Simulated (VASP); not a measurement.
# LaAgO3 (Pm-3m) in VASP: a series of runs

The runs below take LaAgO3 through single point, relaxation of volume and atoms at fixed shape, with PBEsol.

All numbers are computed with VASP 6.6.1; they aren't measurements. Logs are shortened: lines on timing, memory, paths and dates and some standing lists are left out, and cuts for length are marked.

## 1. The cell of the first run

It takes space group Pm-3m (No. 221, cubic). Conventional cell: a = 4.034 Å, b = 4.034 Å, c = 4.034 Å, α = 90.00°, β = 90.00°, γ = 90.00°. Within 3.8 Å of La (site symmetry m-3m) lie 12 O at 2.85 Å and 8 Ag at 3.49 Å. Within 2.7 Å of Ag (site symmetry m-3m) lie 6 O at 2.02 Å. Within 2.7 Å of O (site symmetry 4/mmm) lie 2 Ag at 2.02 Å.

## 2. Single point, PBEsol

The input, INCAR:

```
SYSTEM = LaAgO3
ALGO = Normal
EDIFF = 1E-6
ENCUT = 520
GGA = PS
ISIF = 2
ISMEAR = -1
LASPH = .True.
LCHARG = .True.
LELF = .True.
LREAL = .False.
LVHAR = .True.
LWAVE = .False.
NBANDS = 28
NELM = 100
PREC = Accurate
SIGMA = 0.05
```

The input, KPOINTS:

```
k-points
0
Gamma
  6 6 6
  0 0 0
```

The input, POSCAR:

```
LaAgO3
1.0
    4.0344479065      0.0000000000      0.0000000000
    0.0000000000      4.0344479065      0.0000000000
    0.0000000000      0.0000000000      4.0344479065
La Ag O
1 1 3
Direct
    0.5000000000      0.5000000000      0.5000000000
    0.0000000000      0.0000000000      0.0000000000
    0.5000000000      0.0000000000      0.0000000000
    0.0000000000      0.5000000000      0.0000000000
    0.0000000000      0.0000000000      0.5000000000
```

Potentials or basis: VASP PAW PBE potentials, release 64 (La, Ag, O).

Command:

```sh
$ cat potpaw_PBE.64/La/POTCAR potpaw_PBE.64/Ag/POTCAR potpaw_PBE.64/O/POTCAR > POTCAR
$ mpirun -np 1 vasp_std > vasp.out
```

OUTCAR:

```text
SYSTEM = LaAgO3
   EDIFF = 1E-6
   ENCUT = 520
   GGA = PS
   ISIF = 2
   ISMEAR = -1
   LASPH = .True.
   LREAL = .False.
   NELM = 100
   PREC = Accurate

 ion  position               nearest neighbor table
   1  0.500  0.500  0.500-   2 3.49   2 3.49   2 3.49   2 3.49   2 3.49   2 3.49   2 3.49   2 3.49

   2  0.000  0.000  0.000-   3 2.02   4 2.02   5 2.02   5 2.02   4 2.02   3 2.02   1 3.49   1 3.49
                             1 3.49   1 3.49   1 3.49   1 3.49   1 3.49   1 3.49
   3  0.500  0.000  0.000-   2 2.02   2 2.02
   4  0.000  0.500  0.000-   2 2.02   2 2.02
   5  0.000  0.000  0.500-   2 2.02   2 2.02

  LATTYP: Found a simple cubic cell.
 ALAT       =     4.0344479065

  Lattice vectors:

 A1 = (   4.0344479065,   0.0000000000,   0.0000000000)
 A2 = (   0.0000000000,   4.0344479065,   0.0000000000)
 A3 = (   0.0000000000,   0.0000000000,   4.0344479065)

Analysis of symmetry for initial positions (statically):
=====================================================================
 Subroutine PRICEL returns:
 Original cell was already a primitive cell.

 Routine SETGRP: Setting up the symmetry group for a
 simple cubic supercell.

 Subroutine GETGRP returns: Found 48 space group operations
 (whereof 48 operations were pure point group operations)
 out of a pool of 48 trial point group operations.

The static configuration has the point symmetry O_h .

Analysis of symmetry for dynamics (positions and initial velocities):
=====================================================================
 Subroutine PRICEL returns:
 Original cell was already a primitive cell.

 Routine SETGRP: Setting up the symmetry group for a
 simple cubic supercell.

 Subroutine GETGRP returns: Found 48 space group operations
 (whereof 48 operations were pure point group operations)
 out of a pool of 48 trial point group operations.

The dynamic configuration has the point symmetry O_h .

 Subroutine INISYM returns: Found 48 space group operations
 (whereof 48 operations are pure point group operations),
 and found     1 'primitive' translations

----------------------------------------------------------------------------------------

                                     Primitive cell

  volume of cell :      65.6678

  direct lattice vectors                    reciprocal lattice vectors
     4.034447906  0.000000000  0.000000000     0.247865389  0.000000000  0.000000000
     0.000000000  4.034447906  0.000000000     0.000000000  0.247865389  0.000000000
     0.000000000  0.000000000  4.034447906     0.000000000  0.000000000  0.247865389

  length of vectors
     4.034447906  4.034447906  4.034447906     0.247865389  0.247865389  0.247865389

  position of ions in fractional coordinates (direct lattice)
     0.500000000  0.500000000  0.500000000
     0.000000000  0.000000000  0.000000000
     0.500000000  0.000000000  0.000000000
     0.000000000  0.500000000  0.000000000
     0.000000000  0.000000000  0.500000000

  ion indices of the primitive-cell ions
   primitive index   ion index
                 1           1
                 2           2
                 3           3
                 4           4
                 5           5

----------------------------------------------------------------------------------------

 KPOINTS: k-points

Automatic generation of k-mesh.
 Grid dimensions read from file:
 generate k-points for:    6    6    6

 Generating k-lattice:

  Cartesian coordinates                     Fractional coordinates (reciprocal lattice)
     0.041310898  0.000000000  0.000000000     0.166666667  0.000000000  0.000000000
     0.000000000  0.041310898  0.000000000     0.000000000  0.166666667  0.000000000
     0.000000000  0.000000000  0.041310898     0.000000000  0.000000000  0.166666667

  Length of vectors
     0.041310898  0.041310898  0.041310898

  Shift w.r.t. Gamma in fractional coordinates (k-lattice)
     0.000000000  0.000000000  0.000000000

 Subroutine IBZKPT returns following result:
 ===========================================

 Found     20 irreducible k-points:

 Following reciprocal coordinates:
            Coordinates               Weight
  0.000000  0.000000  0.000000      1.000000
  0.166667  0.000000  0.000000      6.000000
  0.333333  0.000000  0.000000      6.000000
  0.500000  0.000000  0.000000      3.000000
  0.166667  0.166667  0.000000     12.000000
  0.333333  0.166667  0.000000     24.000000
[... 12 lines left out ...]
  0.500000  0.500000  0.333333      6.000000
  0.500000  0.500000  0.500000      1.000000
   k-points           NKPTS =     20   k-points in BZ     NKDIM =     20   number of bands    NBANDS=     28
   number of dos      NEDOS =    301   number of ions     NIONS =      5
   total plane-waves  NPLWV =  27000
   dimension x,y,z NGX =    30 NGY =   30 NGZ =   30
   dimension x,y,z NGXF=    60 NGYF=   60 NGZF=   60
   ions per type =               1   1   3
   NGX,Y,Z   is equivalent  to a cutoff of  12.36, 12.36, 12.36 a.u.
   NGXF,Y,Z  is equivalent  to a cutoff of  24.72, 24.72, 24.72 a.u.
 SYSTEM =  LaAgO3
   PREC   = accura    normal or accurate (medium, high low for compatibility)
   ISTART =      0    job   : 0-new  1-cont  2-samecut
   ICHARG =      2    charge: 1-file 2-atom 10-const
   ISPIN  =      1    spin polarized calculation?
   LNONCOLLINEAR =      F non collinear calculations
   LSORBIT =      F    spin-orbit coupling
   LASPH  =      T    aspherical Exc in radial PAW
   ENCUT  =  520.0 eV  38.22 Ry    6.18 a.u.   7.50  7.50  7.50*2*pi/ulx,y,z
   NELM   =    100;   NELMIN=  2; NELMDL= -5     # of ELM steps
   EDIFF  = 0.1E-05   stopping-criterion for ELM
   LREAL  =      F    real-space projection
   EDIFFG = 0.1E-04   stopping-criterion for IOM
   NSW    =      0    number of steps for IOM
   IBRION =     -1    ionic relax: 0-MD 1-quasi-New 2-CG
   NFREE  =      0    steps in history (QN), initial steepest desc. (CG)
   ISIF   =      2    stress and relaxation
   ISYM   =      2    0-nonsym 1-usesym 2-fastsym
   POTIM  = 0.5000    time-step for ionic-motion
   TEBEG  =    0.0;   TEEND  =   0.0 temperature during run
   PSTRESS=    0.0 pullay stress
   NELECT =      40.0000    total number of electrons
   NUPDOWN=      -1.0000    fix difference up-down
   EMIN   =  10.00;   EMAX   =-10.00  energy-range for DOS
   EFERMI =   0.00;   METHOD = LEGACY
   ISMEAR =    -1;   SIGMA  =   0.05  broadening in eV -4-tet -1-fermi 0-gaus
   EFERMI_NEDOS =   21; number of points for ismear=-14 and -15
   IALGO  =     38    algorithm
   IMIX   =      4    mixing-type and parameters
     AMIX     =   0.40;   BMIX     =  1.00
     AMIX_MAG =   1.60;   BMIX_MAG =  1.00
  volume/ion in A,a.u.               =      13.13        88.63
  Fermi-wavevector in a.u.,A,eV,Ry     =   1.387748  2.622464 26.202718  1.925845
  Thomas-Fermi vector in A             =   2.511940
   LORBIT       =      0    0 simple, 1 ext, 2 COOP (PROOUT), +10 PAW based schemes
   GGA     = PS    functional components
   LHFCALC =     F    Hartree Fock is set to
   AEXX    =    0.0000 exact exchange contribution
   IVDW    =     0    specifies the selected vdW correction
   LEPSILON=     F    determine dielectric tensor
   LRPA    =     F    only Hartree local field effects (RPA)
 non-spin polarized calculation
  energy-cutoff  :      520.00
  volume of cell :       65.67
 maximum number of plane-waves:      1800
   NGX = 15   NGY = 15   NGZ = 15

 number of electron      39.9999968 magnetization

 Free energy of the ion-electron system (eV)
  ---------------------------------------------------
  ext. energy  EPLUGINS =         0.00000000
  ---------------------------------------------------
  free energy    TOTEN  =       -32.23429206 eV

  energy without entropy =      -32.22461989  energy(sigma->0) =      -32.22945598

 E-fermi :   7.8502     XC(G=0): -11.7131

 val. band max:        7.7663215085   @ k =   0.5000   0.5000   0.1667
 cond. band min:       7.9467894763   @ k =   0.5000   0.0000   0.0000
 fundamental gap:      0.1804679678
 Fermi energy:         7.8502369828

 k-point     1 :       0.0000    0.0000    0.0000
  band No.  band energies     occupation
      1     -24.6319      2.00000
      2     -10.7949      2.00000
      3      -9.8259      2.00000
      4      -9.8259      2.00000
      5      -8.1219      2.00000
      6      -8.1219      2.00000
[... 20 lines left out ...]
     27      10.3841      0.00000
     28      10.5331      0.00000

 k-point     2 :       0.1667    0.0000    0.0000
  band No.  band energies     occupation
      1     -24.6229      2.00000
      2     -10.8509      2.00000
      3      -9.8775      2.00000
      4      -9.8173      2.00000
      5      -8.1056      2.00000
      6      -8.1056      2.00000
[... 20 lines left out ...]
     27      10.4891      0.00000
     28      10.4920      0.00000

 k-point     3 :       0.3333    0.0000    0.0000
  band No.  band energies     occupation
      1     -24.6047      2.00000
      2     -11.0347      2.00000
      3      -9.8127      2.00000
      4      -9.7999      2.00000
      5      -8.0726      2.00000
      6      -8.0726      2.00000
[... 20 lines left out ...]
     27      10.4541      0.00000
     28      10.4541      0.00000

 k-point     4 :       0.5000    0.0000    0.0000
  band No.  band energies     occupation
      1     -24.5955      2.00000
      2     -11.1408      2.00000
      3      -9.7911      2.00000
      4      -9.7325      2.00000
      5      -8.0558      2.00000
      6      -8.0558      2.00000
[... 454 lines left out ...]
     27      10.3437      0.00000
     28      10.4639      0.00000

 k-point    19 :       0.5000    0.5000    0.3333
  band No.  band energies     occupation
      1     -24.5427      2.00000
      2      -9.9066      2.00000
      3      -9.9066      2.00000
      4      -9.8576      2.00000
      5      -8.3570      2.00000
      6      -8.2423      2.00000
[... 20 lines left out ...]
     27      10.4265      0.00000
     28      10.5614      0.00000

 k-point    20 :       0.5000    0.5000    0.5000
  band No.  band energies     occupation
      1     -24.5355      2.00000
      2      -9.7336      2.00000
      3      -9.7336      2.00000
      4      -9.7336      2.00000
      5      -8.4733      2.00000
      6      -8.4733      2.00000
[... 20 lines left out ...]
     27      10.5630      0.00000
     28      10.5632      0.00000

------------------------ aborting loop because EDIFF is reached ----------------------------------------

  FORCE on cell =-STRESS in cart. coord.  units (eV):
  Direction    XX          YY          ZZ          XY          YZ          ZX
  --------------------------------------------------------------------------------------
  -------------------------------------------------------------------------------------
  Total       -0.1277159     -0.1277159     -0.1277159      0.0000000     -0.0000000      0.0000000
  in kB       -3.1160419     -3.1160419     -3.1160419      0.0000000     -0.0000000      0.0000000
  external PRESSURE =      -3.1160419 kB  Pullay stress =       0.0000000 kB

 VOLUME and BASIS-vectors are now :
 -----------------------------------------------------------------------------
  energy-cutoff  :      520.00
  volume of cell :       65.67
      direct lattice vectors                 reciprocal lattice vectors
     4.034447906  0.000000000  0.000000000     0.247865389  0.000000000  0.000000000
     0.000000000  4.034447906  0.000000000     0.000000000  0.247865389  0.000000000
     0.000000000  0.000000000  4.034447906     0.000000000  0.000000000  0.247865389

 POSITION                                       TOTAL-FORCE (eV/Angst)
 -----------------------------------------------------------------------------------
      2.01722      2.01722      2.01722         0.000000      0.000000      0.000000
      0.00000      0.00000      0.00000         0.000000      0.000000      0.000000
      2.01722      0.00000      0.00000         0.000000      0.000000      0.000000
      0.00000      2.01722      0.00000         0.000000      0.000000      0.000000
      0.00000      0.00000      2.01722         0.000000      0.000000      0.000000
 -----------------------------------------------------------------------------------
    total drift:                               -0.000000     -0.000000      0.000000

  FREE ENERGIE OF THE ION-ELECTRON SYSTEM (eV)
  ---------------------------------------------------
  free  energy   TOTEN  =       -32.2342920642 eV

  energy  without entropy=      -32.2246198929  energy(sigma->0) =      -32.22945598
```

Wall time 24 s (1 thread of AMD EPYC 9R45 (Zen 5), shared host); peak memory 0.17 GiB.

What came out:

```
Free energy            : -32.2343 eV
Pressure               : -0.3 GPa
Band gap on the k mesh : zero (bands 20 and 21 overlap by 4.17 eV)
```

Caveat: the PAW data sets were made with another functional, which shifts forces and pressure a little; spin-orbit coupling is left out, which moves the levels of the heavy elements.

## 3. Relaxation of volume and atoms at fixed shape, PBEsol

This run uses another cell than the first one, of 13.87 Å³/atom.

The input, INCAR:

```
  ALGO = Normal
  EDIFF = 1E-6
  EDIFFG = -0.02
  ENCUT = 600
  GGA = PS
  IBRION = 2
  ISIF = 8
  ISMEAR = -1
  LASPH = True
  LCHARG = False
  LREAL = False
  LWAVE = False
  NELM = 100
  NSW = 80
  PREC = Accurate
  SIGMA = 0.05
```

The input, KPOINTS:

```
k-points
0
Gamma
  6 6 6
```

POSCAR: that of step 2 with these lines changed.

```diff
@@ -2,5 +2,5 @@
 1.0
-    4.0344479065      0.0000000000      0.0000000000
-    0.0000000000      4.0344479065      0.0000000000
-    0.0000000000      0.0000000000      4.0344479065
+    4.1084440000      0.0000000000      0.0000000000
+    0.0000000000      4.1084440000      0.0000000000
+    0.0000000000      0.0000000000      4.1084440000
 La Ag O
```

Potentials or basis: VASP PAW PBE potentials, release 64 (La, Ag, O).

Command:

```sh
$ cat potpaw_PBE.64/La/POTCAR potpaw_PBE.64/Ag/POTCAR potpaw_PBE.64/O/POTCAR > POTCAR
$ mpirun -np 1 vasp_std > vasp.out
```

Wall time 84 s (1 thread of AMD EPYC 9R45 (Zen 5), shared host); peak memory 0.22 GiB.

The run converged. Its results:

```yaml
Free_energy: -32.2469 eV
Relaxed_volume: 13.10 Å³/atom
Relaxed_cell: a = 4.031 Å, b = 4.031 Å, c = 4.031 Å, α = 90.00°, β = 90.00°, γ = 90.00°
Space_group_after_relaxing_to_0.1_Å: Pm-3m (No. 221)
Energy_gained_by_relaxing: 21.4 meV/atom
Ionic_steps: 3
Pressure_after_relaxing: -0.1 GPa
Band_gap_on_the_k_mesh: zero (bands 20 and 21 overlap by 4.18 eV)
```

Step by step:
```
step  energy change (eV)  largest force (eV/Å)  pressure (GPa)  volume (Å³)
   1              0.0000                0.0000           -8.40        69.35
   2             -0.0184                0.0000            9.38        62.31
   3             -0.1070                0.0000           -0.08        65.51
```

Final structure:
```cif
data_structure
_symmetry_space_group_name_H-M 'P 1'
_symmetry_Int_Tables_number 1
_cell_length_a 4.0312
_cell_length_b 4.0312
_cell_length_c 4.0312
_cell_angle_alpha 90.000
_cell_angle_beta 90.000
_cell_angle_gamma 90.000
_cell_volume 65.51
loop_
_atom_site_label
_atom_site_type_symbol
_atom_site_fract_x
_atom_site_fract_y
_atom_site_fract_z
_atom_site_occupancy
La1 La 0.50000 0.50000 0.50000 1
Ag1 Ag 0.00000 0.00000 0.00000 1
O1 O 0.50000 0.00000 0.00000 1
O2 O 0.00000 0.50000 0.00000 1
O3 O 0.00000 0.00000 0.50000 1
```

Levels at points of the mesh, in eV from the Fermi level:
| k point | band 16 | band 17 | band 18 | band 19 | band 20 | band 21 | band 22 | band 23 | band 24 |
| --- | --- | --- | --- | --- | --- | --- | --- | --- | --- |
| (0.00, 0.00, 0.00) | -2.68 | -2.68 | -2.68 | -1.87 | -1.87 | -1.87 | 1.73 | 1.73 | 2.38 |
| (0.50, 0.00, 0.00) | -3.20 | -2.44 | -2.44 | -1.39 | -1.39 | 0.10 | 2.19 | 2.37 | 2.39 |
| (0.50, 0.50, 0.00) | -2.02 | -1.74 | -1.74 | -1.64 | -1.58 | 2.20 | 2.20 | 2.37 | 2.42 |
| (0.50, 0.50, 0.50) | -1.55 | -1.31 | -1.31 | -1.31 | 2.31 | 2.31 | 2.31 | 2.46 | 2.64 |

Caveat: the PAW data sets were made with another functional, which shifts forces and pressure a little; spin-orbit coupling is left out, which moves the levels of the heavy elements.

The gap in the log of VASP goes by the Fermi energy; the results here count the filled bands.